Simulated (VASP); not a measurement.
# BaZrO3: NMR shieldings, part 2 of 3

Wanted: the shieldings and field gradients at the nuclei of BaZrO3. The cell has space group I4/mcm, a computed entry that need not be the common form of this compound. The start is a computed cell from the Materials Project.

VASP 6.6.1, plane waves and PAW; the level of theory is named at each step.

So far. Step 2 (Ground state): The cell has a gap of 3.06 eV on this mesh and a pressure of -5.9 GPa, which holds the misfit of the given cell and coordinates with this functional, and any error of cutoff, mesh and data sets. Spin-orbit coupling is left out, which can shift or reorder these edges.

## 3. Shielding tensors

This step: chemical shifts by linear response (GIPAW), LDA; plane waves and PAW (Ba_sv, Zr_sv, O) (VASP 6.6.1).

LCHIMAG computes the induced currents by linear response. It needs tightly converged orbitals and a cutoff well above the default; LEFG adds the field gradients at no cost.

The input, INCAR:

```
SYSTEM = BaZrO3
PREC = Accurate
ENCUT = 560
EDIFF = 1E-09
NELM = 100
ISMEAR = 0
SIGMA = 0.01
LREAL = .FALSE.
ALGO = Normal
GGA = CA
NBANDS = 50
LWAVE = .FALSE.
LCHARG = .FALSE.
KPAR = 4
LCHIMAG = .TRUE.
LEFG = .TRUE.
DQ = 0.001
ICHIBARE = 1
LNMR_SYM_RED = .TRUE.
```

The input, POSCAR:

```
BaZrO3
1.0
   -2.9769652050      2.9769652050      4.2139422900
    2.9769652050     -2.9769652050      4.2139422900
    2.9769652050      2.9769652050     -4.2139422900
Ba Zr O
2 2 6
Direct
    0.2500000000      0.7500000000      0.5000000000
    0.7500000000      0.2500000000      0.5000000000
    0.5000000000      0.5000000000      0.0000000000
    0.0000000000      0.0000000000      0.0000000000
    0.2606329300      0.2393670700      0.5000000000
    0.7393670700      0.7606329300      0.5000000000
    0.7606329300      0.2606329300      0.0212658600
    0.2393670700      0.7393670700      0.9787341400
    0.2500000000      0.2500000000      0.0000000000
    0.7500000000      0.7500000000      0.0000000000
```

The input, KPOINTS:

```
Automatic mesh
0
Gamma
6 6 6
0 0 0
```

The projector-augmented-wave data sets are Ba_sv, Zr_sv and O (LDA family, release 64).

Launch:

```bash
$ mpirun -np 4 vasp_std
```

The program printed:

```text
[banner, memory and clock lines left out]
running    4 mpi-ranks, on    1 nodes
 distrk:  each k-point on    1 cores,    4 groups
 distr:  one band on    1 cores,    1 groups

 POSCAR found type information on POSCAR BaZrO
 POSCAR found :  3 types and      10 ions
 LDA part: xc-table for (Slater(with rela. corr.)+CA(PZ))
 , standard interpolation
 POSCAR, INCAR and KPOINTS ok, starting setup
 FFT: planning ... GRIDC
 FFT: planning ... GRID_SOFT
 FFT: planning ... GRID
 WAVECAR not read
 entering main loop
       N       E                     dE             d eps       ncg     rms          rms(c)
DAV:   1     0.693980462036E+03    0.69398E+03   -0.44761E+04  3000   0.166E+03
DAV:   2    -0.496787345249E+02   -0.74366E+03   -0.71504E+03  3750   0.398E+02
DAV:   3    -0.103563274559E+03   -0.53885E+02   -0.53587E+02  4168   0.107E+02
DAV:   4    -0.106159663784E+03   -0.25964E+01   -0.25935E+01  4552   0.189E+01
DAV:   5    -0.106244955630E+03   -0.85292E-01   -0.85278E-01  3964   0.272E+00    0.400E+01
DAV:   6    -0.917856377182E+02    0.14459E+02   -0.82744E+01  3652   0.418E+01    0.184E+01
DAV:   7    -0.915323817369E+02    0.25326E+00   -0.74909E+00  4502   0.115E+01    0.108E+01
DAV:   8    -0.913939579062E+02    0.13842E+00   -0.76636E-01  3828   0.465E+00    0.926E-01
DAV:   9    -0.913874246175E+02    0.65333E-02   -0.11346E-01  4102   0.140E+00    0.687E-01
DAV:  10    -0.913879902489E+02   -0.56563E-03   -0.34172E-02  3752   0.111E+00    0.396E-01
DAV:  11    -0.913868238867E+02    0.11664E-02   -0.84520E-03  3672   0.542E-01    0.514E-02
DAV:  12    -0.913868195948E+02    0.42919E-05   -0.36496E-04  3784   0.982E-02    0.253E-02
DAV:  13    -0.913868231968E+02   -0.36020E-05   -0.20495E-05  4648   0.226E-02    0.448E-03
DAV:  14    -0.913868231285E+02    0.68292E-07   -0.40162E-06  3632   0.831E-03    0.343E-03
DAV:  15    -0.913868230140E+02    0.11451E-06   -0.10049E-06  3552   0.444E-03    0.817E-04
DAV:  16    -0.913868230164E+02   -0.24020E-08   -0.35747E-08  4088   0.954E-04    0.298E-04
DAV:  17    -0.913868230160E+02    0.34652E-09   -0.35533E-09  3072   0.303E-04
ion   1
     0.0000000    -0.0000000     0.0000000     0.0538638    -0.0000000     0.0000000
     0.0000600    -0.0000000     0.0000000     0.0538638    -0.0000000     0.0000000
     0.0000826    -0.0000000     0.0000000     0.0538638    -0.0000000     0.0000000
     0.0001137    -0.0000000     0.0000000     0.0538638    -0.0000000     0.0000000
     0.0001566    -0.0000000     0.0000000     0.0538638    -0.0000000     0.0000000

     0.0000000    -0.0000000    -0.0000000     4.5095253    -0.0000000     0.0000000
     0.0000600    -0.0000000    -0.0000000     4.5083288    -0.0000000     0.0000000
     0.0000826    -0.0000000    -0.0000000     4.5077164    -0.0000000     0.0000000
     0.0001137    -0.0000000    -0.0000000     4.5067563    -0.0000000     0.0000000
     0.0001566    -0.0000000    -0.0000000     4.5052579    -0.0000000     0.0000000

ion   2
     0.0000000    -0.0000000     0.0000000     0.0538638     0.0000000    -0.0000000
     0.0000600    -0.0000000     0.0000000     0.0538638     0.0000000    -0.0000000
     0.0000826    -0.0000000     0.0000000     0.0538638     0.0000000    -0.0000000
     0.0001137    -0.0000000     0.0000000     0.0538638     0.0000000    -0.0000000
     0.0001566    -0.0000000     0.0000000     0.0538638     0.0000000    -0.0000000

     0.0000000    -0.0000000     0.0000000     4.5095253    -0.0000000    -0.0000000
     0.0000600    -0.0000000     0.0000000     4.5083288    -0.0000000    -0.0000000
     0.0000826    -0.0000000     0.0000000     4.5077164    -0.0000000    -0.0000000
     0.0001137    -0.0000000     0.0000000     4.5067563    -0.0000000    -0.0000000
     0.0001566    -0.0000000     0.0000000     4.5052579    -0.0000000    -0.0000000

ion   3
     0.0000000     0.0000000     0.0000000    -0.0001340     0.0000000    -0.0000000
     0.0000523     0.0000000     0.0000000    -0.0001340     0.0000000    -0.0000000
     0.0000720     0.0000000     0.0000000    -0.0001340     0.0000000    -0.0000000
     0.0000992     0.0000000     0.0000000    -0.0001340     0.0000000    -0.0000000
     0.0001366     0.0000000     0.0000000    -0.0001340     0.0000000    -0.0000000

     0.0000000     0.0000000     0.0000000    -0.0378887     0.0000000     0.0000000
     0.0000523     0.0000000     0.0000000    -0.0378882     0.0000000     0.0000000
     0.0000720     0.0000000     0.0000000    -0.0378880     0.0000000     0.0000000
     0.0000992     0.0000000     0.0000000    -0.0378877     0.0000000     0.0000000
     0.0001366     0.0000000     0.0000000    -0.0378874     0.0000000     0.0000000

ion   4
     0.0000000     0.0000000    -0.0000000    -0.0001340     0.0000000    -0.0000000
     0.0000523     0.0000000    -0.0000000    -0.0001340     0.0000000    -0.0000000
     0.0000720     0.0000000    -0.0000000    -0.0001340     0.0000000    -0.0000000
     0.0000992     0.0000000    -0.0000000    -0.0001340     0.0000000    -0.0000000
     0.0001366     0.0000000    -0.0000000    -0.0001340     0.0000000    -0.0000000

     0.0000000     0.0000000    -0.0000000    -0.0378887     0.0000000    -0.0000000
     0.0000523     0.0000000    -0.0000000    -0.0378882     0.0000000    -0.0000000
     0.0000720     0.0000000    -0.0000000    -0.0378880     0.0000000    -0.0000000
     0.0000992     0.0000000    -0.0000000    -0.0378877     0.0000000    -0.0000000
     0.0001366     0.0000000    -0.0000000    -0.0378874     0.0000000    -0.0000000

ion   5
     0.0000000     6.2801303     0.0000000    -3.6801062     0.0000000     0.0000000
     0.0000293     6.2801303     0.0000000    -3.6801062     0.0000000     0.0000000
     0.0000403     6.2801302     0.0000000    -3.6801061     0.0000000     0.0000000
     0.0000555     6.2801302     0.0000000    -3.6801061     0.0000000     0.0000000
     0.0000765     6.2801301     0.0000000    -3.6801060     0.0000000     0.0000000

     0.0000000    14.2808647     0.0000000    -8.4099864     0.0000000     0.0000000
     0.0000293    14.2808617     0.0000000    -8.4099846     0.0000000     0.0000000
     0.0000403    14.2808597     0.0000000    -8.4099834     0.0000000     0.0000000
     0.0000555    14.2808563     0.0000000    -8.4099814     0.0000000     0.0000000
     0.0000765    14.2808506     0.0000000    -8.4099780     0.0000000     0.0000000

ion   6
     0.0000000     6.2801303     0.0000000    -3.6801062     0.0000000    -0.0000000
     0.0000293     6.2801303     0.0000000    -3.6801062     0.0000000    -0.0000000
     0.0000403     6.2801302     0.0000000    -3.6801061     0.0000000    -0.0000000
[...]
RMM:  10    -0.297740576773E+03   -0.42822E-07   -0.10230E-07  2985   0.567E-04
RMM:  11    -0.297740576778E+03   -0.48133E-08   -0.13217E-08  2422   0.224E-04
RMM:  12    -0.297740576778E+03   -0.67405E-09   -0.16414E-09  2183   0.109E-04
BDIR= 3  IDIR= 1  IQ=  0
DAV:   1    -0.139038417289E+04   -0.13904E+04   -0.15014E-09  2552   0.179E-04
DAV:   2    -0.139038417289E+04   -0.30695E-10   -0.25412E-10  2128   0.743E-05
       N       E                     dE             d eps       ncg     rms
RMM:   1    -0.280636744247E+03   -0.28064E+03   -0.51724E+02  4392   0.934E+01
RMM:   2    -0.296655927032E+03   -0.16019E+02   -0.44238E+01  5620   0.157E+01
RMM:   3    -0.297688065215E+03   -0.10321E+01   -0.15998E+00  5469   0.322E+00
RMM:   4    -0.297751886022E+03   -0.63821E-01   -0.16835E-01  5755   0.867E-01
RMM:   5    -0.297755889919E+03   -0.40039E-02   -0.68632E-03  5586   0.205E-01
RMM:   6    -0.297756215380E+03   -0.32546E-03   -0.87385E-04  5760   0.615E-02
RMM:   7    -0.297756247407E+03   -0.32027E-04   -0.70488E-05  5432   0.179E-02
RMM:   8    -0.297756250879E+03   -0.34721E-05   -0.90075E-06  5125   0.549E-03
RMM:   9    -0.297756251253E+03   -0.37433E-06   -0.98072E-07  4277   0.175E-03
RMM:  10    -0.297756251296E+03   -0.42720E-07   -0.10181E-07  2944   0.567E-04
RMM:  11    -0.297756251301E+03   -0.48125E-08   -0.13277E-08  2384   0.225E-04
RMM:  12    -0.297756251301E+03   -0.67564E-09   -0.16449E-09  2154   0.109E-04
BDIR= 3  IDIR= 1  IQ=  1
DAV:   1    -0.139041170025E+04   -0.13904E+04   -0.78324E-02  3464   0.134E+00
DAV:   2    -0.139041243386E+04   -0.73361E-03   -0.73361E-03  4126   0.308E-01
DAV:   3    -0.139041245955E+04   -0.25697E-04   -0.25697E-04  4246   0.508E-02
DAV:   4    -0.139041245990E+04   -0.34715E-06   -0.34720E-06  4184   0.672E-03
DAV:   5    -0.139041245991E+04   -0.76807E-08   -0.76174E-08  4214   0.835E-04
DAV:   6    -0.139041245991E+04   -0.19782E-09   -0.18949E-09  2984   0.119E-04
       N       E                     dE             d eps       ncg     rms
RMM:   1    -0.280649669728E+03   -0.28065E+03   -0.51746E+02  4388   0.934E+01
RMM:   2    -0.296667372601E+03   -0.16018E+02   -0.44166E+01  5618   0.157E+01
RMM:   3    -0.297702314115E+03   -0.10349E+01   -0.16014E+00  5474   0.323E+00
RMM:   4    -0.297766520975E+03   -0.64207E-01   -0.16991E-01  5775   0.868E-01
RMM:   5    -0.297770521576E+03   -0.40006E-02   -0.68003E-03  5615   0.204E-01
RMM:   6    -0.297770846134E+03   -0.32456E-03   -0.87197E-04  5804   0.613E-02
RMM:   7    -0.297770878152E+03   -0.32018E-04   -0.70520E-05  5474   0.178E-02
RMM:   8    -0.297770881591E+03   -0.34387E-05   -0.89360E-06  5173   0.545E-03
RMM:   9    -0.297770881959E+03   -0.36804E-06   -0.95172E-07  4314   0.173E-03
RMM:  10    -0.297770882001E+03   -0.42421E-07   -0.10175E-07  2955   0.564E-04
RMM:  11    -0.297770882006E+03   -0.48052E-08   -0.13258E-08  2407   0.224E-04
RMM:  12    -0.297770882007E+03   -0.67598E-09   -0.16456E-09  2186   0.109E-04
BDIR= 3  IDIR= 2  IQ= -1
DAV:   1    -0.139038789540E+04   -0.13904E+04   -0.77343E-02  3422   0.134E+00
DAV:   2    -0.139038865052E+04   -0.75513E-03   -0.75512E-03  4150   0.311E-01
DAV:   3    -0.139038867479E+04   -0.24267E-04   -0.24267E-04  4252   0.496E-02
DAV:   4    -0.139038867517E+04   -0.37759E-06   -0.37763E-06  4238   0.652E-03
DAV:   5    -0.139038867517E+04   -0.76313E-08   -0.74829E-08  4238   0.811E-04
DAV:   6    -0.139038867517E+04   -0.69122E-10   -0.18597E-09  2952   0.116E-04
       N       E                     dE             d eps       ncg     rms
RMM:   1    -0.282166378216E+03   -0.28217E+03   -0.52557E+02  4395   0.935E+01
RMM:   2    -0.298099001803E+03   -0.15933E+02   -0.43410E+01  5626   0.156E+01
RMM:   3    -0.299198082468E+03   -0.10991E+01   -0.16585E+00  5497   0.328E+00
RMM:   4    -0.299264659242E+03   -0.66577E-01   -0.18257E-01  5772   0.891E-01
RMM:   5    -0.299268772249E+03   -0.41130E-02   -0.69385E-03  5636   0.208E-01
RMM:   6    -0.299269082423E+03   -0.31017E-03   -0.88585E-04  5809   0.615E-02
RMM:   7    -0.299269111288E+03   -0.28865E-04   -0.65007E-05  5502   0.175E-02
RMM:   8    -0.299269114135E+03   -0.28476E-05   -0.73473E-06  5182   0.527E-03
RMM:   9    -0.299269114460E+03   -0.32487E-06   -0.83742E-07  4297   0.172E-03
RMM:  10    -0.299269114499E+03   -0.39410E-07   -0.98817E-08  2984   0.556E-04
RMM:  11    -0.299269114504E+03   -0.46012E-08   -0.11799E-08  2408   0.221E-04
RMM:  12    -0.299269114505E+03   -0.63386E-09   -0.15865E-09  2190   0.108E-04
BDIR= 3  IDIR= 2  IQ=  0
DAV:   1    -0.139038417289E+04   -0.13904E+04   -0.15010E-09  2552   0.179E-04
DAV:   2    -0.139038417289E+04    0.45702E-10   -0.24893E-10  2128   0.743E-05
       N       E                     dE             d eps       ncg     rms
RMM:   1    -0.282154851197E+03   -0.28215E+03   -0.52551E+02  4399   0.935E+01
RMM:   2    -0.298085985573E+03   -0.15931E+02   -0.43398E+01  5627   0.156E+01
RMM:   3    -0.299184823409E+03   -0.10988E+01   -0.16584E+00  5491   0.328E+00
RMM:   4    -0.299251554743E+03   -0.66731E-01   -0.18281E-01  5754   0.893E-01
RMM:   5    -0.299255677420E+03   -0.41227E-02   -0.69725E-03  5606   0.208E-01
RMM:   6    -0.299255987200E+03   -0.30978E-03   -0.88379E-04  5764   0.615E-02
RMM:   7    -0.299256016045E+03   -0.28845E-04   -0.65036E-05  5451   0.175E-02
RMM:   8    -0.299256018897E+03   -0.28517E-05   -0.73723E-06  5148   0.527E-03
RMM:   9    -0.299256019222E+03   -0.32438E-06   -0.83589E-07  4254   0.172E-03
RMM:  10    -0.299256019261E+03   -0.39300E-07   -0.98480E-08  2949   0.555E-04
RMM:  11    -0.299256019265E+03   -0.46131E-08   -0.11845E-08  2377   0.221E-04
RMM:  12    -0.299256019266E+03   -0.63540E-09   -0.15917E-09  2153   0.108E-04
BDIR= 3  IDIR= 2  IQ=  1
DAV:   1    -0.139037882976E+04   -0.13904E+04   -0.77300E-02  3414   0.134E+00
DAV:   2    -0.139037958905E+04   -0.75929E-03   -0.75929E-03  4178   0.311E-01
DAV:   3    -0.139037961251E+04   -0.23461E-04   -0.23461E-04  4276   0.487E-02
DAV:   4    -0.139037961290E+04   -0.38578E-06   -0.38591E-06  4240   0.652E-03
DAV:   5    -0.139037961290E+04   -0.76402E-08   -0.76254E-08  4214   0.817E-04
DAV:   6    -0.139037961290E+04   -0.32105E-09   -0.21362E-09  2960   0.120E-04
       N       E                     dE             d eps       ncg     rms
RMM:   1    -0.282140960712E+03   -0.28214E+03   -0.52545E+02  4399   0.935E+01
RMM:   2    -0.298071142788E+03   -0.15930E+02   -0.43390E+01  5627   0.156E+01
RMM:   3    -0.299170890995E+03   -0.10997E+01   -0.16620E+00  5495   0.328E+00
RMM:   4    -0.299237309700E+03   -0.66419E-01   -0.18167E-01  5770   0.890E-01
RMM:   5    -0.299241416087E+03   -0.41064E-02   -0.69725E-03  5638   0.208E-01
RMM:   6    -0.299241725600E+03   -0.30951E-03   -0.88382E-04  5806   0.614E-02
RMM:   7    -0.299241754464E+03   -0.28864E-04   -0.65183E-05  5504   0.175E-02
RMM:   8    -0.299241757287E+03   -0.28227E-05   -0.73031E-06  5193   0.524E-03
RMM:   9    -0.299241757606E+03   -0.31974E-06   -0.81094E-07  4295   0.170E-03
RMM:  10    -0.299241757645E+03   -0.39125E-07   -0.98750E-08  2982   0.554E-04
RMM:  11    -0.299241757650E+03   -0.46293E-08   -0.11873E-08  2409   0.221E-04
RMM:  12    -0.299241757651E+03   -0.63824E-09   -0.16061E-09  2190   0.108E-04
       N       E                     dE             d eps       ncg     rms
RLQ:   1    -0.529344815887E+01   -0.52934E+01   -0.25655E+01  4549   0.211E+01
RLQ:   2    -0.557489350535E+01   -0.28145E+00   -0.52399E-01  5198   0.169E+00
RLQ:   3    -0.559462604819E+01   -0.19733E-01   -0.32592E-02  5325   0.315E-01
RLQ:   4    -0.559564033084E+01   -0.10143E-02   -0.19527E-03  5470   0.793E-02
RLQ:   5    -0.559571535399E+01   -0.75023E-04   -0.16177E-04  5322   0.200E-02
RLQ:   6    -0.559572055137E+01   -0.51974E-05   -0.10296E-05  4865   0.485E-03
RLQ:   7    -0.559572092575E+01   -0.37439E-06   -0.81504E-07  4117   0.119E-03
RLQ:   8    -0.559572094744E+01   -0.21689E-07   -0.38316E-08  3436   0.316E-04
RLQ:   9    -0.559572094887E+01   -0.14274E-08   -0.34725E-09  2371   0.106E-04
RLQ:  10    -0.559572094895E+01   -0.77902E-10   -0.79735E-11  1810   0.644E-05
```

Wall time 18 min (4 MPI ranks of Intel Xeon 6975P-C (Granite Rapids), shared host); peak memory 4.8 GiB; 72 min of CPU time.

[end of part 2 of 3]

[Lines on the potential files, build, host, timing and source positions are cut from VASP's logs without a mark.]

[Logs are printed without paths, hosts, clocks, repeated set-up lines and the standing remarks that a program may print on its own settings, such as how far it seeks lower states.]

[Hosts, paths, dates, database ids (printed as entryN), source tags and the programs' standing remarks are cut or masked in the printed files.]
